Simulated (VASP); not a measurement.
# Settings for ZrS₂: vacuum levels of a slab or layer

ZrS₂, sheet, 3 atoms in the cell. PBEsol; PAW potentials S, Zr_sv (PBE set). VASP 6.6.1.

Wanted: face levels within 0.03 eV; gap on the mesh within 0.02 eV; energy within 2 meV/atom.

Crystal: single layer, 1T (octahedral); In-plane mesh in multiples of three: yes; Dipole correction: yes; Starting cell: layer relaxed first with the same functional.

Face levels: vacuum level at each face, counted from the middle of the gap.

POSCAR of the starting run:
```
ZrS2
1.0
    3.6362722904      0.0000000000      0.0000000000
   -1.8181361452      3.1491041785      0.0000000000
    0.0000000000      0.0000000000     17.8963675185
S Zr
2 1
Direct
    1.0000000000      1.0000000000      0.4190794580
    0.3333333334      0.6666666666      0.5809205420
    0.6666666667      0.3333333333      0.4999999893
```

The series start from vacuum (Å): 15; correction: LDIPOL, IDIPOL 3, DIPOL, AMIN 0.01; k spacing (1/Å): 0.25; Smearing SIGMA (eV): 0.05; Cutoff ENCUT (eV): 340; SCF threshold EDIFF (eV): 1e-7; PREC: Accurate; ALGO: Normal. Each series keeps the choices made before it, and each single choice may use up half of a tolerance.

## Vacuum (Å)

| Vacuum (Å) | Face levels, largest deviation (eV) | Gap on the mesh (eV) | Energy less reference (meV/atom) | SCF iterations | Time (s) |
|---|---|---|---|---|---|
| 9 | 0.002 | 1.064 | 0.0 | 19 | 5.8 |
| 12 | 0.000 | 1.064 | 0.0 | 22 | 8.5 |
| 15 | 0.000 | 1.064 | 0.0 | 24 | 11 |
| 25 (reference) | 0.000 | 1.064 | 0.0 | 29 | 19 |

Chosen: 9, the loosest value from which every tighter one stays within half of the tolerance.

## Correction

| Correction | Face levels, largest deviation (eV) | Gap on the mesh (eV) | Energy less reference (meV/atom) | SCF iterations | Time (s) |
|---|---|---|---|---|---|
| LDIPOL, IDIPOL 3, DIPOL, AMIN 0.01 | 0.000 | 1.064 | 0.0 | 19 | 5.8 |
| LDIPOL, default AMIN | 0.000 | 1.064 | 0.0 | 19 | 5.8 |
| LDIPOL, no DIPOL | no result | no result | no result | 120 | 34 |
| IDIPOL 3 alone (energy only) | 0.000 | 1.064 | 0.0 | 19 | 5.7 |
| kernel truncation, coarsened | 0.020 | 1.065 | 0.0 | 19 | 7.6 |
| kernel truncation, full padding | 0.004 | 1.065 | 0.0 | 19 | 8.3 |

Chosen: LDIPOL, IDIPOL 3, DIPOL, AMIN 0.01; no other choice that stays within half of the tolerance saves 30 % of the time.

## k spacing (1/Å)

| k spacing (1/Å) | Face levels, largest deviation (eV) | Gap on the mesh (eV) | Energy less reference (meV/atom) | SCF iterations | Time (s) |
|---|---|---|---|---|---|
| 0.55 | 0.001 | 1.034 | 3.9 | 19 | 5.0 |
| 0.35 | 0.001 | 1.034 | 3.9 | 19 | 5.1 |
| 0.25 | 0.012 | 1.064 | 0.3 | 19 | 5.8 |
| 0.13 (reference) | 0.000 | 1.042 | 0.0 | 19 | 10 |

Chosen: 0.13; the next looser run is off by more than half of the tolerance, so convergence isn't shown beyond this value.

## Smearing SIGMA (eV)

| Smearing SIGMA (eV) | Face levels, largest deviation (eV) | Gap on the mesh (eV) | Energy less reference (meV/atom) | SCF iterations | Time (s) |
|---|---|---|---|---|---|
| 0.2 | 0.000 | 1.042 | 0.0 | 19 | 11 |
| 0.1 | 0.000 | 1.042 | 0.0 | 19 | 12 |
| 0.05 | 0.000 | 1.042 | 0.0 | 19 | 10 |
| 0.02 (reference) | 0.000 | 1.042 | 0.0 | 19 | 16 |

Chosen: 0.2.

Taking the looser value saves no time here.

## Cutoff ENCUT (eV)

| Cutoff ENCUT (eV) | Face levels, largest deviation (eV) | Gap on the mesh (eV) | Energy less reference (meV/atom) | SCF iterations | Time (s) |
|---|---|---|---|---|---|
| 260 | 0.000 | 1.046 | 7.7 | 19 | 12 |
| 300 | 0.000 | 1.044 | 3.1 | 20 | 18 |
| 340 | 0.000 | 1.042 | 1.4 | 19 | 11 |
| 470 (reference) | 0.000 | 1.041 | 0.0 | 19 | 31 |

Chosen: 470; the next looser run is off by more than half of the tolerance, so convergence isn't shown beyond this value.

## SCF threshold EDIFF (eV)

| SCF threshold EDIFF (eV) | Face levels, largest deviation (eV) | Gap on the mesh (eV) | Energy less reference (meV/atom) | SCF iterations | Time (s) |
|---|---|---|---|---|---|
| 1e-5 | 0.000 | 1.041 | 0.0 | 17 | 28 |
| 1e-6 | 0.000 | 1.041 | 0.0 | 18 | 29 |
| 1e-7 | 0.000 | 1.041 | 0.0 | 19 | 31 |
| 1e-8 (reference) | 0.000 | 1.041 | 0.0 | 20 | 32 |

Chosen: 1e-5.

## PREC

| PREC | Face levels, largest deviation (eV) | Gap on the mesh (eV) | Energy less reference (meV/atom) | SCF iterations | Time (s) |
|---|---|---|---|---|---|
| Accurate | 0.000 | 1.041 | 0.0 | 17 | 28 |
| Normal | 0.000 | 1.041 | 0.0 | 17 | 15 |

Chosen: Normal, the fastest of those that stay within half of the tolerance.

## ALGO

| ALGO | Face levels, largest deviation (eV) | Gap on the mesh (eV) | Energy less reference (meV/atom) | SCF iterations | Time (s) |
|---|---|---|---|---|---|
| Normal | 0.000 | 1.041 | 0.0 | 17 | 15 |
| Fast | 0.003 | 1.036 | 0.0 | 21 | 17 |
| All | 0.000 | 1.041 | 0.0 | 23 | 19 |

Chosen: Normal.

## All choices together

| Input | Face levels, largest deviation (eV) | Gap on the mesh (eV) | Energy less reference (meV/atom) | Time (s) |
|---|---|---|---|---|
| program defaults, no dipole correction of the potential, 7 A of vacuum, k spacing 0.5 1/A (naive) | 0.079 | 1.012 | 36.6 | 1.1 |
| chosen settings | 0.002 | 1.041 | 0.0 | 15 |
| reference settings throughout | 0.000 | 1.041 | 0.0 | 120 |

The chosen settings stay within the tolerance of the reference run, but the reference itself isn't shown to be converged in: k spacing (1/Å), Cutoff ENCUT (eV).

Values of the reference run: Face levels: 5.853, 5.853 eV.

## The input

INCAR:
```
SYSTEM = ZrS2
PREC = Normal
ENCUT = 470
EDIFF = 1E-5
ISMEAR = 0
SIGMA = 0.2
LREAL = .FALSE.
LASPH = .TRUE.
ALGO = Normal
NELM = 120
LWAVE = .FALSE.
LCHARG = .FALSE.
GGA = PS
KPAR = 4
LVHAR = .TRUE.
LVACPOTAV = .TRUE.
LDIPOL = .TRUE.
IDIPOL = 3
DIPOL = 0.5 0.5 0.5
AMIN = 0.01
```

KPOINTS:
```
Automatic mesh
0
Gamma
  18 18 1
  0 0 0
```

POSCAR:
```
ZrS2
1.0
    3.6362722904      0.0000000000      0.0000000000
   -1.8181361452      3.1491041785      0.0000000000
    0.0000000000      0.0000000000     11.8963675185
S Zr
2 1
Direct
    1.0000000000      1.0000000000      0.3782667266
    0.3333333334      0.6666666666      0.6217332734
    0.6666666667      0.3333333333      0.4999999839
```

Commands:
```
cat potpaw_PBE.64/S/POTCAR potpaw_PBE.64/Zr_sv/POTCAR > POTCAR
mpirun -np 4 vasp_std > vasp.out
```

Limits: Band edges are those on the mesh, and even and odd meshes hold different points.

The chosen input took VASP 6.6.1 15 s on 4 cores (Intel Xeon Platinum 8488C (Sapphire Rapids)), a shared host.

## An input that fails: vacuum far too thin (2.5 A)

What the run shows: the program warns: no field-free region found.

Vacuum (Å): 15 becomes 2.5.

Changes against the starting input:
```
(POSCAR)
-    0.0000000000      0.0000000000     17.8963675185
+    0.0000000000      0.0000000000      5.3963675185
-    1.0000000000      1.0000000000      0.4190794580
-    0.3333333334      0.6666666666      0.5809205420
-    0.6666666667      0.3333333333      0.4999999893
+    1.0000000000      1.0000000000      0.2316372997
+    0.3333333334      0.6666666666      0.7683627003
+    0.6666666667      0.3333333333      0.4999999645
```
